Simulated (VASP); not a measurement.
# Sr2NiWO6 with r2SCAN: from relaxation to properties, part 4 of 7

Wanted: the relaxed cell of Sr2NiWO6 and its properties. The start is a cell from a database of measured crystal structures.

VASP 6.6.1, plane waves and PAW; the level of theory is named at each step.

Still holding for the runs below: The cell holds one magnetic atom, so no antiferromagnetic order fits into it. Experiment finds antiferromagnetic order in this phase (below 56 K, arxiv:2303.14370), so this ferromagnetic run describes another state. The valence top and the conduction bottom belong to opposite spins.

So far, gap on the k-mesh (eV): step 3 (relaxing cell and atoms (r2SCAN)) 2.18.

## (5) Bands along the symmetry lines (r2SCAN)

This step: r2SCAN, spin-polarised from a ferromagnetic start; plane waves and PAW (Sr_sv, Ni, W, O) (VASP 6.6.1).

Levels along the symmetry lines show where the bands peak and cross; KPOINTS_OPT computes them in the converged potential.

File INCAR:

```
SYSTEM = Sr2NiWO6
PREC = Accurate
ENCUT = 520
EDIFF = 1E-06
NELM = 100
ISMEAR = 0
SIGMA = 0.05
LREAL = .FALSE.
ALGO = Normal
METAGGA = R2SCAN
LASPH = .TRUE.
NBANDS = 67
ISPIN = 2
MAGMOM = -0.002 -0.002 1.685 0.064 0.046 0.046 0.046 0.046 0.045 0.045
LMAXMIX = 4
LORBIT = 11
LWAVE = .FALSE.
LCHARG = .FALSE.
KPAR = 8
```

File POSCAR:

```
Sr2NiWO6
1.0
   -2.7750362826      2.7750388521      3.9742880162
    2.7750362826     -2.7750388521      3.9742880162
    2.7750388521      2.7750362826     -3.9742880162
Sr Ni W O
2 1 1 6
Direct
    0.7500000000      0.2500000000      0.5000000000
    0.2500000000      0.7500000000      0.5000000000
    0.0000000000      0.0000000000      0.0000000000
    0.5000000000      0.5000000000      0.0000000000
    0.2241369928      0.2914338586      0.5155708514
    0.2914338586      0.7758630072      0.0672968658
    0.7758630072      0.7085661414      0.4844291486
    0.7085661414      0.2241369928      0.9327031342
    0.2580131857      0.2580131857      0.0000000000
    0.7419868143      0.7419868143      0.0000000000
```

File KPOINTS:

```
Automatic mesh
0
Gamma
6 6 6
0 0 0
```

File KPOINTS_OPT:

```
Line mode
12
Line-mode
Reciprocal
  0.00000000   0.00000000   0.00000000 GAMMA
  0.50000000  -0.50000000   0.00000000 X

  0.50000000  -0.50000000   0.00000000 X
  0.50000000  -0.50000000   0.24377494 Y

  0.50000000  -0.50000000   0.24377494 Y
  0.37188747  -0.37188747   0.37188747 S

  0.37188747  -0.37188747   0.37188747 S
  0.00000000   0.00000000   0.00000000 GAMMA

  0.00000000   0.00000000   0.00000000 GAMMA
  0.50000000   0.50000000  -0.50000000 Z

  0.50000000   0.50000000  -0.50000000 Z
  0.62811253   0.37188747  -0.37188747 S1

  0.62811253   0.37188747  -0.37188747 S1
  0.50000000   0.00000000   0.00000000 N

  0.50000000   0.00000000   0.00000000 N
  0.75000000  -0.25000000  -0.25000000 P

  0.75000000  -0.25000000  -0.25000000 P
  0.75622506   0.24377494  -0.50000000 Y1

  0.75622506   0.24377494  -0.50000000 Y1
  0.50000000   0.50000000  -0.50000000 Z

  0.50000000  -0.50000000   0.00000000 X
  0.75000000  -0.25000000  -0.25000000 P
```

The projector-augmented-wave data sets are Sr_sv, Ni, W and O (PBE family, release 64).

The run is started by

```console
$ mpirun -np 8 vasp_std
```

The program printed:

```text
[... set-up lines as in an earlier step ...]
 entering main loop
       N       E                     dE             d eps       ncg     rms          rms(c)
DAV:   1     0.514170730884E+03    0.51417E+03   -0.33512E+04  9648   0.112E+03
DAV:   2    -0.122233234082E+03   -0.63640E+03   -0.58224E+03 10409   0.326E+02
DAV:   3    -0.187271161774E+03   -0.65038E+02   -0.61908E+02 11906   0.106E+02
DAV:   4    -0.190690774485E+03   -0.34196E+01   -0.33548E+01 15168   0.188E+01
DAV:   5    -0.190749744703E+03   -0.58970E-01   -0.58915E-01 12549   0.251E+00    0.609E+01
DAV:   6    -0.156911462524E+03    0.33838E+02   -0.72304E+01 13763   0.520E+01    0.371E+01
DAV:   7    -0.155128766129E+03    0.17827E+01   -0.16465E+01 12169   0.580E+01    0.208E+01
DAV:   8    -0.155592942547E+03   -0.46418E+00   -0.34999E+00 13276   0.920E+00    0.133E+01
DAV:   9    -0.155616951071E+03   -0.24009E-01   -0.31360E-01 13601   0.403E+00    0.316E+00
DAV:  10    -0.155619795116E+03   -0.28440E-02   -0.90663E-02 13229   0.292E+00    0.128E+00
DAV:  11    -0.155623129575E+03   -0.33345E-02   -0.14288E-02 13523   0.105E+00    0.722E-01
DAV:  12    -0.155623271642E+03   -0.14207E-03   -0.16432E-03 11854   0.261E-01    0.361E-01
DAV:  13    -0.155623578455E+03   -0.30681E-03   -0.50031E-04 12235   0.225E-01    0.100E-01
DAV:  14    -0.155623604263E+03   -0.25808E-04   -0.98118E-05 12137   0.538E-02    0.347E-02
DAV:  15    -0.155623606248E+03   -0.19848E-05   -0.63686E-06 12816   0.185E-02    0.113E-02
DAV:  16    -0.155623604832E+03    0.14154E-05   -0.20208E-06  9347   0.159E-02    0.560E-03
DAV:  17    -0.155623604389E+03    0.44303E-06   -0.69941E-07  5654   0.587E-03
   1 F= -.15562360E+03 E0= -.15562360E+03  d E =-.466392E-19  mag=     2.0000
 Start KPOINTS_OPT (optional k-point list driver)
k-point batch [1-36\132]
       N       E                     dE             ncg
DAV:   1     0.953630708484E+04   -0.47765E+05     9648
DAV:   2    -0.126424275034E+05   -0.22179E+05    10512
DAV:   3    -0.149447682448E+05   -0.23023E+04    11897
DAV:   4    -0.150478715521E+05   -0.10310E+03    13752
DAV:   5    -0.150500137898E+05   -0.21422E+01    12973
DAV:   6    -0.150500411279E+05   -0.27338E-01    12866
DAV:   7    -0.150500417168E+05   -0.58885E-03    13157
DAV:   8    -0.150500417233E+05   -0.65191E-05     9870
DAV:   9    -0.150500417235E+05   -0.24588E-06     8034
[...]
k-point batch [109-132\132]
       N       E                     dE             ncg
DAV:   1     0.295742051927E+05   -0.39273E+05     6432
DAV:   2     0.147750463220E+05   -0.14799E+05     6960
DAV:   3     0.132351884583E+05   -0.15399E+04     8020
DAV:   4     0.131674244656E+05   -0.67764E+02     9213
DAV:   5     0.131659451272E+05   -0.14793E+01     8658
DAV:   6     0.131659267842E+05   -0.18343E-01     8527
DAV:   7     0.131659263381E+05   -0.44614E-03     8767
DAV:   8     0.131659263335E+05   -0.45316E-05     6634
DAV:   9     0.131659263334E+05   -0.14942E-06     5321
```

Elapsed: 17 min, on 8 MPI ranks of Intel Xeon Platinum 8259CL at 2.50GHz (Skylake/Cascade Lake), shared host; peak memory 7.6 GiB.

OUTCAR, selected parts (step 5):

```text
The static configuration has the point symmetry C_4h.

 Found     36 irreducible k-points:

   k-points           NKPTS =     36   k-points in BZ     NKDIM =     36   number of bands    NBANDS=     67

   NELECT =      72.0000    total number of electrons

 E-fermi :   4.0436

 spin component 1
 k-point     1 :       0.0000    0.0000    0.0000
  band No.  band energies     occupation
    ...
     33       2.2842      1.00000
     34       2.2842      1.00000
     35       2.6729      1.00000
     36       2.7729      1.00000
     37       2.7729      1.00000
     38       6.5373      0.00000
     39       6.5374      0.00000
     40       6.6470      0.00000
     41       8.9153      0.00000
     42       9.3606      0.00000
    ...

 k-point     2 :       0.1667    0.0000   -0.0000
  band No.  band energies     occupation
    ...
     33       2.4223      1.00000
     34       2.6209      1.00000
     35       2.6694      1.00000
     36       2.8711      1.00000
     37       2.9552      1.00000
     38       6.5534      0.00000
     39       6.5836      0.00000
     40       6.6758      0.00000
     41       9.2372      0.00000
     42       9.7182      0.00000
    ...

 k-point     3 :       0.3333    0.0000   -0.0000
  band No.  band energies     occupation
    ...
     33       2.4345      1.00000
     34       2.4892      1.00000
     35       2.5282      1.00000
     36       3.4670      1.00000
     37       3.4845      1.00000
     38       6.5446      0.00000
     39       6.6184      0.00000
     40       6.7376      0.00000
     41      10.0561      0.00000
     42      10.4796      0.00000
    ...

 k-point     4 :       0.5000    0.0000    0.0000
  band No.  band energies     occupation
    ...
     33       2.4009      1.00000
     34       2.5083      1.00000
     35       2.5974      1.00000
     36       3.6952      1.00000
     37       3.7421      1.00000
     38       6.5226      0.00000
     39       6.6176      0.00000
     40       6.7662      0.00000
     41      10.8752      0.00000
     42      10.8843      0.00000
    ...

  Total       -0.0139994     -0.0139994     -0.0704174     -0.0000037     -0.0000000     -0.0000000
  in kB       -0.1832159     -0.1832159     -0.9215811     -0.0000478     -0.0000000     -0.0000000
  external PRESSURE =      -0.4293376 kB  Pullay stress =       0.0000000 kB

 POSITION                                       TOTAL-FORCE (eV/Angst)
 -----------------------------------------------------------------------------------
      0.00000      2.77504      1.98714         0.000000      0.000000      0.000000
      2.77504     -0.00000      1.98714         0.000000      0.000000      0.000000
      0.00000      0.00000      0.00000         0.000000      0.000000      0.000000
      0.00000      0.00000      3.97429         0.000000      0.000000      0.000000
      1.61748      1.24398      0.00000         0.004487      0.002298      0.000000
      1.53106     -1.15756      3.97429        -0.002298      0.004487     -0.000000
      1.15756      1.53106      3.97429        -0.004487     -0.002298     -0.000000
      1.24398      3.93259      0.00000         0.002298     -0.004487     -0.000000
      0.00000      0.00000      2.05084         0.000000      0.000000      0.001732
      0.00000      0.00000      5.89774         0.000000      0.000000     -0.001732
 -----------------------------------------------------------------------------------
    total drift:                                0.000000      0.000000      0.000000

  FREE ENERGIE OF THE ION-ELECTRON SYSTEM (eV)
  ---------------------------------------------------
  free  energy   TOTEN  =      -155.6236043894 eV

  energy  without entropy=     -155.6236043894  energy(sigma->0) =     -155.62360439

[... 9 parts as in an earlier step ...]

[... 9 further parts left out ...]
```

Spin-orbit coupling is off here; with elements this heavy it splits and shifts levels by tenths of an eV or more.

This step gave:

```yaml
electronic_steps: 17
bands: 67
fermi_energy: 4.044 eV
pressure: -0.04293 GPa
least_gap_on_mesh_and_path: 2.178 eV
least_direct_gap_on_mesh_and_path: 2.317 eV
```

Spin up. Electronic bands along the path, in eV, zero at the valence-band top; v1 is the highest filled band, c1 the lowest empty one:

```
          point     v4     v3     v2     v1    c1    c2    c3    c4
              Γ  -1.46  -1.07  -0.97  -0.97  2.80  2.80  2.90  5.17
0.45 of the way  -1.08  -0.97  -0.95  -0.49  2.72  3.03  3.09  5.94
              X  -1.38  -1.04  -0.80  -0.56  2.63  3.38  3.45  6.14
0.55 of the way  -1.14  -1.03  -0.81  -0.57  2.71  3.25  3.45  6.36
              Y  -1.07  -0.96  -0.81  -0.54  2.94  3.00  3.45  6.61
0.45 of the way  -0.99  -0.97  -0.83  -0.55  2.87  3.09  3.43  6.56
              S  -1.03  -0.89  -0.86  -0.59  2.80  3.26  3.33  6.51
0.55 of the way  -1.14  -1.08  -1.06  -0.24  2.83  2.94  2.96  6.06
              Γ  -1.46  -1.07  -0.97  -0.97  2.80  2.80  2.90  5.17
0.55 of the way  -1.32  -0.95  -0.95  -0.37  2.78  3.12  3.12  6.04
              Z  -1.53  -0.93  -0.80  -0.80  2.70  3.47  3.47  6.03
0.45 of the way  -1.21  -0.96  -0.82  -0.81  2.73  3.42  3.44  6.14
             S1  -1.03  -0.89  -0.86  -0.59  2.80  3.26  3.33  6.51
0.55 of the way  -1.10  -1.01  -0.40  -0.14  2.85  3.00  3.10  7.08
              N  -1.23  -1.14  -0.05   0.00  2.78  2.88  3.02  7.13
0.55 of the way  -1.11  -0.94  -0.48  -0.32  2.91  2.94  3.25  6.98
              P  -1.04  -1.04  -0.64  -0.57  2.97  2.97  3.42  6.72
0.45 of the way  -1.17  -0.88  -0.73  -0.54  2.74  3.26  3.32  6.56
             Y1  -1.07  -0.96  -0.81  -0.54  2.94  3.00  3.45  6.61
0.45 of the way  -1.02  -0.89  -0.85  -0.81  2.79  3.26  3.46  6.32
              Z  -1.53  -0.93  -0.80  -0.80  2.70  3.47  3.47  6.03
      jump to X  -1.38  -1.04  -0.80  -0.56  2.63  3.38  3.45  6.14
0.55 of the way  -1.14  -0.91  -0.88  -0.57  2.73  3.27  3.40  6.42
              P  -1.04  -1.04  -0.64  -0.57  2.97  2.97  3.42  6.72
```

Of the projections kept (Sr, Ni, W, O), the largest for each band there; the rest of the weight can lie on other orbitals:

```
point       v4       v3       v2       v1      c1      c2      c3       c4
    Γ   O 0.95   O 0.76   O 0.94   O 0.94  W 0.69  W 0.69  W 0.69  Sr 0.93
    X  Ni 0.72   O 0.97  Ni 0.61  Ni 0.54  W 0.77  W 0.68  W 0.69   W 0.49
    Y  Ni 0.49  Ni 0.50  Ni 0.62  Ni 0.47  W 0.74  W 0.72  W 0.69   W 0.46
    S  Ni 0.48  Ni 0.60  Ni 0.60   O 0.47  W 0.75  W 0.71  W 0.70   W 0.47
    Γ   O 0.95   O 0.76   O 0.94   O 0.94  W 0.69  W 0.69  W 0.69  Sr 0.93
    Z  Ni 0.51   O 0.70  Ni 0.62  Ni 0.62  W 0.76  W 0.69  W 0.69   W 0.49
```

Spin down. Electronic bands along the path, in eV, zero at the valence-band top; v1 is the highest filled band, c1 the lowest empty one:

```
          point     v4     v3     v2     v1    c1    c2    c3    c4
              Γ  -1.21  -1.03  -0.79  -0.79  2.24  2.51  2.88  2.88
0.45 of the way  -1.00  -0.96  -0.41  -0.39  2.44  2.79  2.94  3.06
              X  -1.04  -0.97  -0.14  -0.13  2.45  2.70  2.88  3.47
0.55 of the way  -1.11  -0.74  -0.20  -0.14  2.61  2.76  2.92  3.38
              Y  -1.46  -0.44  -0.37  -0.15  2.62  2.91  2.96  3.26
0.45 of the way  -1.29  -0.52  -0.32  -0.16  2.61  2.87  3.11  3.21
              S  -1.18  -0.61  -0.23  -0.20  2.58  2.84  3.21  3.28
0.55 of the way  -1.14  -0.58  -0.58  -0.51  2.68  2.85  2.88  2.98
              Γ  -1.21  -1.03  -0.79  -0.79  2.24  2.51  2.88  2.88
0.55 of the way  -1.11  -1.02  -0.33  -0.33  2.21  3.14  3.15  3.15
              Z  -1.06  -1.00  -0.14  -0.14  2.18  2.83  3.08  3.49
0.45 of the way  -1.08  -0.85  -0.16  -0.15  2.28  2.83  3.11  3.44
             S1  -1.18  -0.61  -0.23  -0.20  2.58  2.84  3.21  3.28
0.55 of the way  -1.34  -0.48  -0.38  -0.33  2.82  2.98  3.11  3.19
              N  -1.35  -0.53  -0.45  -0.38  2.80  2.89  3.04  3.38
0.55 of the way  -1.50  -0.45  -0.43  -0.21  2.87  2.93  3.04  3.10
              P  -1.54  -0.42  -0.42  -0.13  2.79  2.85  2.99  2.99
0.45 of the way  -1.18  -0.67  -0.22  -0.17  2.76  2.78  2.94  3.29
             Y1  -1.46  -0.44  -0.37  -0.15  2.62  2.91  2.96  3.26
0.45 of the way  -1.15  -0.67  -0.23  -0.14  2.41  2.85  3.16  3.28
              Z  -1.06  -1.00  -0.14  -0.14  2.18  2.83  3.08  3.49
      jump to X  -1.04  -0.97  -0.14  -0.13  2.45  2.70  2.88  3.47
0.55 of the way  -1.14  -0.72  -0.22  -0.13  2.65  2.77  2.87  3.29
              P  -1.54  -0.42  -0.42  -0.13  2.79  2.85  2.99  2.99
```

Of the projections kept (Sr, Ni, W, O), the largest for each band there; the rest of the weight can lie on other orbitals:

```
point       v4       v3       v2       v1       c1       c2       c3      c4
    Γ   O 0.95  Ni 0.91   O 0.60   O 0.60  Ni 0.67  Ni 0.85   W 0.66  W 0.66
    X  Ni 0.89   O 0.94  Ni 0.74  Ni 0.74  Ni 0.81   W 0.74  Ni 0.82  W 0.69
    Y   O 0.87  Ni 0.77  Ni 0.76  Ni 0.75  Ni 0.64  Ni 0.71   W 0.73  W 0.40
    S   O 0.95  Ni 0.83  Ni 0.75  Ni 0.75   W 0.48  Ni 0.85  Ni 0.54  W 0.71
    Γ   O 0.95  Ni 0.91   O 0.60   O 0.60  Ni 0.67  Ni 0.85   W 0.66  W 0.66
    Z   O 0.95  Ni 0.92  Ni 0.74  Ni 0.74  Ni 0.58  Ni 0.86   W 0.46  W 0.69
```

The path finds the gap of the mesh within 0.02 eV, so the mesh comes close to both band edges.

(Part 4 of 7 ends here.)

[Lines on the potential files, build, host, timing and source positions are cut from VASP's logs without a mark.]

[Logs are printed without paths, hosts, clocks, repeated set-up lines and the standing remarks that a program may print on its own settings, such as how far it seeks lower states.]

[Hosts, paths, dates, database ids (printed as entryN), source tags and the programs' standing remarks are cut or masked in the printed files.]

[A measured line is paired with the nearest computed mode of its activity, which favours agreement.]

[In band tables of VASP the shares of atoms and orbitals are scaled to a sum of 1 inside the atoms' spheres.]
